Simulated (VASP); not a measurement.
# NiS2 (Vaesite): magnetic orders

Is NiS2 (Vaesite) a ferromagnet or an antiferromagnet at this level? The start is a cell from a database of measured crystal structures.

Program: VASP 6.6.1. Level of theory: PBE, DFT+U (Ni d 6 eV), spin-polarised, from parallel moments; plane waves and PAW (Ni, S), in the first sound run; inputs show where later runs differ. Results are calculated unless marked as measured.

## (1) The starting structure

Symmetry: Pa-3, No. 205, cubic system. Conventional cell: a = 5.687 Å, b = 5.687 Å, c = 5.687 Å, α = 90.00°, β = 90.00°, γ = 90.00°. Nearest to Ni lie 6 S at 2.40 Å. Nearest to S lie 1 S at 2.06 Å and 3 Ni at 2.40 Å. Farther neighbours and most contacts between anions are not listed.

Structure file:

```cif
data_structure
_symmetry_space_group_name_H-M 'Pa-3'
_symmetry_Int_Tables_number 205
_cell_length_a 5.6873
_cell_length_b 5.6873
_cell_length_c 5.6873
_cell_angle_alpha 90.000
_cell_angle_beta 90.000
_cell_angle_gamma 90.000
_cell_volume 183.96
loop_
_atom_site_label
_atom_site_type_symbol
_atom_site_symmetry_multiplicity
_atom_site_Wyckoff_symbol
_atom_site_fract_x
_atom_site_fract_y
_atom_site_fract_z
_atom_site_occupancy
Ni1 Ni 4 a 0.00000 0.00000 0.00000 1
S1 S 8 c 0.39550 0.39550 0.39550 1
```

## (2) Magnetic order, 12 atoms, start order ferro

Each run starts from other signs of the moments at the same geometry and cutoff; gentle mixing helps it keep them. Any wave vector in a name is a fraction of the reciprocal vectors of the first cell as typed.

Input file INCAR:

```
SYSTEM = NiS2
PREC = Normal
ENCUT = 350
EDIFF = 1E-06
NELM = 150
ISMEAR = -1
SIGMA = 0.1
LREAL = .FALSE.
ALGO = Normal
GGA = PE
NBANDS = 60
ISPIN = 2
MAGMOM = 2 2 2 2 0 0 0 0 0 0 0 0
LDAU = .TRUE.
LDAUTYPE = 2
LDAUL = 2 -1
LDAUU = 6 0
LDAUJ = 0 0
LDAUPRINT = 1
LASPH = .TRUE.
LMAXMIX = 4
LORBIT = 11
LWAVE = .FALSE.
LCHARG = .TRUE.
KPAR = 4
AMIX = 0.2
BMIX = 1E-04
AMIX_MAG = 0.8
BMIX_MAG = 1E-04
```

Input file POSCAR:

```
NiS2
1.0
    5.6873000000      0.0000000000      0.0000000000
    0.0000000000      5.6873000000      0.0000000000
    0.0000000000      0.0000000000      5.6873000000
Ni S
4 8
Direct
    0.0000000000      0.0000000000      0.0000000000
    0.5000000000      0.0000000000      0.5000000000
    0.5000000000      0.5000000000      0.0000000000
    0.0000000000      0.5000000000      0.5000000000
    0.3955000000      0.3955000000      0.3955000000
    0.1045000000      0.6045000000      0.8955000000
    0.8955000000      0.1045000000      0.6045000000
    0.6045000000      0.8955000000      0.1045000000
    0.6045000000      0.6045000000      0.6045000000
    0.8955000000      0.3955000000      0.1045000000
    0.1045000000      0.8955000000      0.3955000000
    0.3955000000      0.1045000000      0.8955000000
```

Input file KPOINTS:

```
Automatic mesh
0
Gamma
4 4 4
0 0 0
```

The projector-augmented-wave data sets are Ni and S (PBE family, release 64).

Command:

```
$ mpirun -np 4 vasp_std
```

The log of the run:

```text
[banner, memory and clock lines left out]
running    4 mpi-ranks, on    1 nodes
 distrk:  each k-point on    1 cores,    4 groups
 distr:  one band on    1 cores,    1 groups

 POSCAR found type information on POSCAR NiS
 POSCAR found :  2 types and      12 ions
 LDA part: xc-table for (Slater+PW92), standard interpolation
 POSCAR, INCAR and KPOINTS ok, starting setup
 FFT: planning ... GRIDC
 FFT: planning ... GRID_SOFT
 FFT: planning ... GRID
 WAVECAR not read
 entering main loop
       N       E                     dE             d eps       ncg     rms          rms(c)
DAV:   1     0.659562652257E+03    0.65956E+03   -0.29285E+04  2640   0.116E+03
DAV:   2     0.456944605084E+02   -0.61387E+03   -0.58219E+03  2764   0.314E+02
DAV:   3    -0.402085624043E+02   -0.85903E+02   -0.81673E+02  3096   0.129E+02
DAV:   4    -0.443065575258E+02   -0.40980E+01   -0.40532E+01  3072   0.294E+01
DAV:   5    -0.444496860853E+02   -0.14313E+00   -0.14284E+00  3536   0.535E+00    0.352E+01
DAV:   6    -0.445690816359E+02   -0.11940E+00   -0.14271E+01  3248   0.563E+01    0.283E+01
DAV:   7    -0.456028523680E+02   -0.10338E+01   -0.30145E+00  3404   0.160E+01    0.209E+01
DAV:   8    -0.466231861066E+02   -0.10203E+01   -0.66898E-01  4128   0.955E+00    0.120E+01
DAV:   9    -0.469373268384E+02   -0.31414E+00   -0.14563E+00  3388   0.222E+01    0.359E+00
DAV:  10    -0.472319756438E+02   -0.29465E+00   -0.96912E-01  3624   0.740E+00    0.208E+00
DAV:  11    -0.472067718774E+02    0.25204E-01   -0.15610E-01  3332   0.544E+00    0.928E-01
DAV:  12    -0.472155922906E+02   -0.88204E-02   -0.33164E-02  3532   0.106E+00    0.670E-01
DAV:  13    -0.472275364090E+02   -0.11944E-01   -0.65592E-03  3776   0.102E+00    0.400E-01
DAV:  14    -0.472307821442E+02   -0.32457E-02   -0.67403E-03  3528   0.113E+00    0.162E-01
DAV:  15    -0.472312745035E+02   -0.49236E-03   -0.46229E-03  3012   0.324E-01    0.100E-01
DAV:  16    -0.472314957536E+02   -0.22125E-03   -0.13658E-04  3856   0.201E-01    0.734E-02
DAV:  17    -0.472315677122E+02   -0.71959E-04   -0.19612E-04  3988   0.151E-01    0.438E-02
DAV:  18    -0.472316057658E+02   -0.38054E-04   -0.80708E-05  3660   0.662E-02    0.215E-02
DAV:  19    -0.472316130770E+02   -0.73112E-05   -0.17554E-05  3340   0.533E-02    0.125E-02
DAV:  20    -0.472316189918E+02   -0.59148E-05   -0.80004E-06  2792   0.312E-02    0.808E-03
DAV:  21    -0.472316218954E+02   -0.29036E-05   -0.37381E-06  1984   0.152E-02    0.649E-03
DAV:  22    -0.472316230587E+02   -0.11633E-05   -0.24181E-06  1988   0.226E-02    0.425E-03
DAV:  23    -0.472316232725E+02   -0.21382E-06   -0.13825E-06  1836   0.111E-02
   1 F= -.47231623E+02 E0= -.47224981E+02  d E =-.132848E-01  mag=     7.9722
```

Run time: 49 s. Hardware: 4 MPI ranks of Intel Xeon Platinum 8259CL at 2.50GHz (Skylake/Cascade Lake), shared host; peak memory 0.93 GiB; 2.9 min of CPU time.

The logs omit lines about the potential files and the build; timing stands in the text.

Parts of OUTCAR (step 2):

```text
ion  position               nearest neighbor table
   1  0.000  0.000  0.000-   6 2.40   7 2.40   8 2.40  10 2.40  11 2.40  12 2.40
   2  0.500  0.000  0.500-   5 2.40   7 2.40   8 2.40   9 2.40  11 2.40  12 2.40
   3  0.500  0.500  0.000-   5 2.40   6 2.40   8 2.40   9 2.40  10 2.40  12 2.40
   4  0.000  0.500  0.500-   5 2.40   6 2.40   7 2.40   9 2.40  10 2.40  11 2.40
   5  0.395  0.395  0.395-   9 2.06   3 2.40   4 2.40   2 2.40
   6  0.105  0.605  0.895-  10 2.06   3 2.40   4 2.40   1 2.40
   7  0.895  0.105  0.605-  11 2.06   2 2.40   4 2.40   1 2.40
   8  0.605  0.895  0.105-  12 2.06   2 2.40   3 2.40   1 2.40
   9  0.605  0.605  0.605-   5 2.06   3 2.40   4 2.40   2 2.40
  10  0.895  0.395  0.105-   6 2.06   3 2.40   4 2.40   1 2.40
  11  0.105  0.895  0.395-   7 2.06   2 2.40   4 2.40   1 2.40
  12  0.395  0.105  0.895-   8 2.06   2 2.40   3 2.40   1 2.40

  LATTYP: Found a simple cubic cell.
 ALAT       =     5.6873000000

 Subroutine GETGRP returns: Found 24 space group operations
 (whereof  6 operations were pure point group operations)

The static configuration has the point symmetry S_6 .
 The point group associated with its full space group is T_h .

 Found     11 irreducible k-points:

   k-points           NKPTS =     11   k-points in BZ     NKDIM =     11   number of bands    NBANDS=     60

   dimension x,y,z NGX =    28 NGY =   28 NGZ =   28
   dimension x,y,z NGXF=    56 NGYF=   56 NGZF=   56

   ENCUT  =  350.0 eV  25.72 Ry    5.07 a.u.   8.68  8.68  8.68*2*pi/ulx,y,z

   NELECT =      88.0000    total number of electrons

 k-points in reciprocal lattice and weights: Automatic mesh
   0.00000000  0.00000000  0.00000000       0.016
   0.25000000  0.00000000  0.00000000       0.094
   0.50000000  0.00000000  0.00000000       0.047
   0.25000000  0.25000000  0.00000000       0.188
   0.50000000  0.25000000  0.00000000       0.094
  -0.25000000  0.50000000  0.00000000       0.094
   0.50000000  0.50000000  0.00000000       0.047
   0.25000000  0.25000000  0.25000000       0.125
   0.50000000  0.25000000  0.25000000       0.188
   0.50000000  0.50000000  0.25000000       0.094
   0.50000000  0.50000000  0.50000000       0.016

atom =   1  type =  1  l = 2

 onsite density matrix

spin component  1

  0.9745 -0.0032 -0.0017 -0.0032  0.0205
 -0.0032  0.9745 -0.0169 -0.0032 -0.0117
 -0.0017 -0.0169  0.9974  0.0186 -0.0000
 -0.0032 -0.0032  0.0186  0.9745 -0.0087
  0.0205 -0.0117 -0.0000 -0.0087  0.9974

spin component  2

  0.8044  0.0755  0.0494  0.0755 -0.2616
  0.0755  0.8044  0.2018  0.0755  0.1735
  0.0494  0.2018  0.4716 -0.2512  0.0000
  0.0755  0.0755 -0.2512  0.8044  0.0880
 -0.2616  0.1735  0.0000  0.0880  0.4716

 occupancies and eigenvectors

  o =  0.2498  v =  0.0000  0.0000  0.0000  0.0000  0.0000  0.2240  0.2353 -0.7840 -0.4593  0.2624      0.0000  0.0000  0.0000  0.0000  0.0000  0.0000  0.0000  0.0000  0.0000  0.0000
  o =  0.2498  v =  0.0000  0.0000  0.0000  0.0000  0.0000 -0.4010  0.3945 -0.2624  0.0065 -0.7840      0.0000  0.0000  0.0000  0.0000  0.0000  0.0000  0.0000  0.0000  0.0000  0.0000
  o =  0.9507  v =  0.0000  0.0000  0.0000  0.0000  0.0000 -0.6200  0.0787 -0.3145  0.5412  0.4665      0.0000  0.0000  0.0000  0.0000  0.0000  0.0000  0.0000  0.0000  0.0000  0.0000
  o =  0.9507  v =  0.0000  0.0000  0.0000  0.0000  0.0000  0.2670 -0.6704 -0.4665  0.4034 -0.3145      0.0000  0.0000  0.0000  0.0000  0.0000  0.0000  0.0000  0.0000  0.0000  0.0000
  o =  0.9554  v =  0.0000  0.0000  0.0000  0.0000  0.0000 -0.5774 -0.5774  0.0000 -0.5774  0.0000      0.0000  0.0000  0.0000  0.0000  0.0000  0.0000  0.0000  0.0000  0.0000  0.0000
  o =  0.9606  v =  0.5264 -0.6278 -0.3139  0.1013 -0.4690  0.0000  0.0000  0.0000  0.0000  0.0000      0.0000  0.0000  0.0000  0.0000  0.0000  0.0000  0.0000  0.0000  0.0000  0.0000
  o =  0.9606  v =  0.4210  0.2454  0.4690 -0.6664 -0.3139  0.0000  0.0000  0.0000  0.0000  0.0000      0.0000  0.0000  0.0000  0.0000  0.0000  0.0000  0.0000  0.0000  0.0000  0.0000
  o =  0.9680  v = -0.5774 -0.5774  0.0000 -0.5774  0.0000  0.0000  0.0000  0.0000  0.0000  0.0000      0.0000  0.0000  0.0000  0.0000  0.0000  0.0000  0.0000  0.0000  0.0000  0.0000
  o =  1.0146  v = -0.2409 -0.2197  0.7377  0.4606 -0.3706  0.0000  0.0000  0.0000  0.0000  0.0000      0.0000  0.0000  0.0000  0.0000  0.0000  0.0000  0.0000  0.0000  0.0000  0.0000
  o =  1.0146  v = -0.3928  0.4050 -0.3706 -0.0122 -0.7377  0.0000  0.0000  0.0000  0.0000  0.0000      0.0000  0.0000  0.0000  0.0000  0.0000  0.0000  0.0000  0.0000  0.0000  0.0000

atom =   2  type =  1  l = 2

 onsite density matrix

spin component  1

  0.9745  0.0032 -0.0017  0.0032  0.0205
  0.0032  0.9745  0.0169 -0.0032  0.0117
 -0.0017  0.0169  0.9974 -0.0186  0.0000
  0.0032 -0.0032 -0.0186  0.9745  0.0087
  0.0205  0.0117  0.0000  0.0087  0.9974

spin component  2

  0.8044 -0.0755  0.0494 -0.0755 -0.2616
 -0.0755  0.8044 -0.2018  0.0755 -0.1735
  0.0494 -0.2018  0.4716  0.2512  0.0000
 -0.0755  0.0755  0.2512  0.8044 -0.0880
 -0.2616 -0.1735  0.0000 -0.0880  0.4716

 occupancies and eigenvectors

  o =  0.2498  v =  0.0000  0.0000  0.0000  0.0000  0.0000 -0.1920  0.2654  0.8021 -0.4574 -0.2003      0.0000  0.0000  0.0000  0.0000  0.0000  0.0000  0.0000  0.0000  0.0000  0.0000
  o =  0.2498  v =  0.0000  0.0000  0.0000  0.0000  0.0000  0.4173  0.3749  0.2003  0.0424  0.8021      0.0000  0.0000  0.0000  0.0000  0.0000  0.0000  0.0000  0.0000  0.0000  0.0000
  o =  0.9507  v =  0.0000  0.0000  0.0000  0.0000  0.0000 -0.5671 -0.6007  0.2123  0.0336  0.5210      0.0000  0.0000  0.0000  0.0000  0.0000  0.0000  0.0000  0.0000  0.0000  0.0000
  o =  0.9507  v =  0.0000  0.0000  0.0000  0.0000  0.0000  0.3662 -0.3080  0.5210  0.6742 -0.2123      0.0000  0.0000  0.0000  0.0000  0.0000  0.0000  0.0000  0.0000  0.0000  0.0000
  o =  0.9554  v =  0.0000  0.0000  0.0000  0.0000  0.0000  0.5774 -0.5774 -0.0000 -0.5774  0.0000      0.0000  0.0000  0.0000  0.0000  0.0000  0.0000  0.0000  0.0000  0.0000  0.0000
  o =  0.9606  v = -0.5066 -0.6384  0.3351  0.1317  0.4541  0.0000  0.0000  0.0000  0.0000  0.0000      0.0000  0.0000  0.0000  0.0000  0.0000  0.0000  0.0000  0.0000  0.0000  0.0000
  o =  0.9606  v =  0.4446 -0.2164  0.4541  0.6611 -0.3351  0.0000  0.0000  0.0000  0.0000  0.0000      0.0000  0.0000  0.0000  0.0000  0.0000  0.0000  0.0000  0.0000  0.0000  0.0000
  o =  0.9680  v = -0.5774  0.5774  0.0000  0.5774 -0.0000  0.0000  0.0000  0.0000  0.0000  0.0000      0.0000  0.0000  0.0000  0.0000  0.0000  0.0000  0.0000  0.0000  0.0000  0.0000
[...]
o =  0.9507  v =  0.0000  0.0000  0.0000  0.0000  0.0000  0.5727  0.0232 -0.3812  0.5958  0.4137      0.0000  0.0000  0.0000  0.0000  0.0000  0.0000  0.0000  0.0000  0.0000  0.0000
  o =  0.9507  v =  0.0000  0.0000  0.0000  0.0000  0.0000  0.3574 -0.6746  0.4137 -0.3173  0.3812      0.0000  0.0000  0.0000  0.0000  0.0000  0.0000  0.0000  0.0000  0.0000  0.0000
  o =  0.9554  v =  0.0000  0.0000  0.0000  0.0000  0.0000  0.5774  0.5774 -0.0000 -0.5774 -0.0000      0.0000  0.0000  0.0000  0.0000  0.0000  0.0000  0.0000  0.0000  0.0000  0.0000
  o =  0.9606  v = -0.2403 -0.4252  0.5424 -0.6655 -0.1559  0.0000  0.0000  0.0000  0.0000  0.0000      0.0000  0.0000  0.0000  0.0000  0.0000  0.0000  0.0000  0.0000  0.0000  0.0000
  o =  0.9606  v =  0.6298 -0.5230  0.1559  0.1068  0.5424  0.0000  0.0000  0.0000  0.0000  0.0000      0.0000  0.0000  0.0000  0.0000  0.0000  0.0000  0.0000  0.0000  0.0000  0.0000
  o =  0.9680  v =  0.5774  0.5774  0.0000 -0.5774  0.0000  0.0000  0.0000  0.0000  0.0000  0.0000      0.0000  0.0000  0.0000  0.0000  0.0000  0.0000  0.0000  0.0000  0.0000  0.0000
  o =  1.0146  v = -0.4483  0.3164  0.1223 -0.1319  0.8164  0.0000  0.0000  0.0000  0.0000  0.0000      0.0000  0.0000  0.0000  0.0000  0.0000  0.0000  0.0000  0.0000  0.0000  0.0000
  o =  1.0146  v =  0.1065  0.3350  0.8164  0.4415 -0.1223  0.0000  0.0000  0.0000  0.0000  0.0000      0.0000  0.0000  0.0000  0.0000  0.0000  0.0000  0.0000  0.0000  0.0000  0.0000

 average (electrostatic) potential at core
       1 -84.8668       2 -84.8668       3 -84.8668       4 -84.8668       5 -84.8480
       6 -84.8480       7 -84.8480       8 -84.8480       9 -84.8480      10 -84.8480
      11 -84.8480      12 -84.8480

 E-fermi :   8.0785

 spin component 1
 k-point     1 :       0.0000    0.0000    0.0000
  band No.  band energies     occupation
    ...
     44       7.0984      0.99994
     45       7.0984      0.99994
     46       7.0984      0.99994
     47       7.9096      0.84411
     48       7.9096      0.84410
     49       8.8958      0.00028
     50      10.6231      0.00000
     51      10.6231      0.00000
     52      10.6231      0.00000
     53      12.4224      0.00000
    ...

 k-point     2 :       0.2500    0.0000    0.0000
  band No.  band energies     occupation
    ...
     44       6.7916      1.00000
     45       6.8449      1.00000
     46       6.9234      0.99999
     47       7.2998      0.99959
     48       7.8403      0.91545
     49       9.3165      0.00000
     50      10.0395      0.00000
     51      10.2513      0.00000
     52      10.3278      0.00000
     53      12.5091      0.00000
    ...

 k-point     3 :       0.5000    0.0000    0.0000
  band No.  band energies     occupation
    ...
     44       5.7932      1.00000
     45       6.2091      1.00000
     46       6.2091      1.00000
     47       7.6169      0.99021
     48       7.6169      0.99021
     49       9.6598      0.00000
     50       9.6598      0.00000
     51       9.8388      0.00000
     52       9.8388      0.00000
     53      12.0971      0.00000
    ...

 k-point     4 :       0.2500    0.2500    0.0000
  band No.  band energies     occupation
    ...
     44       6.5535      1.00000
     45       6.7456      1.00000
     46       6.8036      1.00000
     47       6.9849      0.99998
     48       7.2629      0.99971
     49       9.4495      0.00000
     50       9.8235      0.00000
     51       9.8763      0.00000
     52      10.3636      0.00000
     53      12.1655      0.00000
    ...

 k-point     5 :       0.5000    0.2500    0.0000
  band No.  band energies     occupation
    ...
     44       5.9083      1.00000
     45       6.1404      1.00000
     46       6.1404      1.00000
     47       7.1138      0.99994
     48       7.1138      0.99994
     49       9.5954      0.00000
     50       9.5954      0.00000
     51       9.8257      0.00000
     52       9.8257      0.00000
     53      12.2055      0.00000
    ...

 k-point     6 :      -0.2500    0.5000    0.0000
  band No.  band energies     occupation
    ...
     44       5.8720      1.00000
     45       6.1179      1.00000
     46       6.1179      1.00000
     47       6.9518      0.99999
     48       6.9518      0.99999
     49       9.6619      0.00000
     50       9.6619      0.00000
     51       9.9629      0.00000
     52       9.9629      0.00000
     53      12.4433      0.00000
    ...

  Total        5.4241885      5.4241885      5.4241885      0.0000000     -0.0000000     -0.0000000
  in kB       47.2418553     47.2418553     47.2418553      0.0000000     -0.0000000     -0.0000000
  external PRESSURE =      47.2418553 kB  Pullay stress =       0.0000000 kB

  energy-cutoff  :      350.00
  volume of cell :      183.96
      direct lattice vectors                 reciprocal lattice vectors
     5.687300000  0.000000000  0.000000000     0.175830359  0.000000000  0.000000000
     0.000000000  5.687300000  0.000000000     0.000000000  0.175830359  0.000000000
     0.000000000  0.000000000  5.687300000     0.000000000  0.000000000  0.175830359

 POSITION                                       TOTAL-FORCE (eV/Angst)
 -----------------------------------------------------------------------------------
      0.00000      0.00000      0.00000        -0.000000      0.000000     -0.000000
      2.84365      0.00000      2.84365        -0.000000      0.000000     -0.000000
      2.84365      2.84365      0.00000        -0.000000      0.000000     -0.000000
      0.00000      2.84365      2.84365        -0.000000      0.000000     -0.000000
      2.24933      2.24933      2.24933        -0.088486     -0.088486     -0.088486
      0.59432      3.43797      5.09298         0.088486      0.088486     -0.088486
      5.09298      0.59432      3.43797        -0.088486      0.088486      0.088486
      3.43797      5.09298      0.59432         0.088486     -0.088486      0.088486
      3.43797      3.43797      3.43797         0.088486      0.088486      0.088486
      5.09298      2.24933      0.59432        -0.088486     -0.088486      0.088486
      0.59432      5.09298      2.24933         0.088486     -0.088486     -0.088486
      2.24933      0.59432      5.09298        -0.088486      0.088486     -0.088486
 -----------------------------------------------------------------------------------
    total drift:                                0.000000      0.000000      0.000000

  FREE ENERGIE OF THE ION-ELECTRON SYSTEM (eV)
  ---------------------------------------------------
  free  energy   TOTEN  =       -47.2316232725 eV

  energy  without entropy=      -47.2183384669  energy(sigma->0) =      -47.22498087

 total charge
# of ion       s       p       d       tot
------------------------------------------
    1        0.394   0.462   8.249   9.106
    2        0.394   0.462   8.249   9.106
    3        0.394   0.462   8.249   9.106
    4        0.394   0.462   8.249   9.106
    5        1.342   2.361   0.000   3.703
    6        1.342   2.361   0.000   3.703
    7        1.342   2.361   0.000   3.703
    8        1.342   2.361   0.000   3.703
    9        1.342   2.361   0.000   3.703
   10        1.342   2.361   0.000   3.703
   11        1.342   2.361   0.000   3.703
   12        1.342   2.361   0.000   3.703
--------------------------------------------------
tot         12.316  20.738  32.996  66.050

 magnetization (x)
# of ion       s       p       d       tot
------------------------------------------
    1        0.007   0.007   1.561   1.574
    2        0.007   0.007   1.561   1.574
    3        0.007   0.007   1.561   1.574
    4        0.007   0.007   1.561   1.574
    5        0.019   0.122   0.000   0.141
    6        0.019   0.122   0.000   0.141
    7        0.019   0.122   0.000   0.141
    8        0.019   0.122   0.000   0.141
    9        0.019   0.122   0.000   0.141
   10        0.019   0.122   0.000   0.141
   11        0.019   0.122   0.000   0.141
   12        0.019   0.122   0.000   0.141
--------------------------------------------------
tot          0.182   1.003   6.242   7.427

[... 6 further parts left out ...]
```

The magnetic state follows from one typed start and may not be the lowest. The gap is read on the k-mesh alone, so it is an upper bound where the band edges lie off the mesh.

This step gave:

| Quantity | Value |
| --- | --- |
| electronic cycles | 23 |
| electrons | 88 |
| free energy (TOTEN) | -47.23 eV |
| energy at zero smearing | -47.22 eV |
| Fermi energy | 8.079 eV |
| moment of the cell, from the last line of the log | 7.972 μB |
| metallic | no |
| gap on the k-mesh | 0.5726 eV |
| least direct gap on the k-mesh | 0.5726 eV |

Spin moment in the PAW sphere by atom:

```csv
atom,spin moment in the PAW sphere (μB)
Ni1,1.57
Ni2,1.57
Ni3,1.57
Ni4,1.57
S5,0.14
S6,0.14
S7,0.14
S8,0.14
S9,0.14
S10,0.14
S11,0.14
S12,0.14
```

Force by atom:

```
atom  x (eV/Å)  y (eV/Å)  z (eV/Å)   size
 Ni1     0.000     0.000     0.000  0.000
 Ni2     0.000     0.000     0.000  0.000
 Ni3     0.000     0.000     0.000  0.000
 Ni4     0.000     0.000     0.000  0.000
  S5    -0.088    -0.088    -0.088  0.153
  S6     0.088     0.088    -0.088  0.153
  S7    -0.088     0.088     0.088  0.153
  S8     0.088    -0.088     0.088  0.153
  S9     0.088     0.088     0.088  0.153
 S10    -0.088    -0.088     0.088  0.153
 S11     0.088    -0.088    -0.088  0.153
 S12    -0.088     0.088    -0.088  0.153
```

[end of part 1 of 3]

[Lines on the potential files, build, host, timing and source positions are cut from VASP's logs without a mark.]

[Logs are printed without paths, hosts, clocks, repeated set-up lines and the standing remarks that a program may print on its own settings, such as how far it seeks lower states.]

[Hosts, paths, dates, database ids (printed as entryN), source tags and the programs' standing remarks are cut or masked in the printed files.]

[Runs that stopped without an error message from VASP are left out.]

[In band tables of VASP the shares of atoms and orbitals are scaled to a sum of 1 inside the atoms' spheres.]
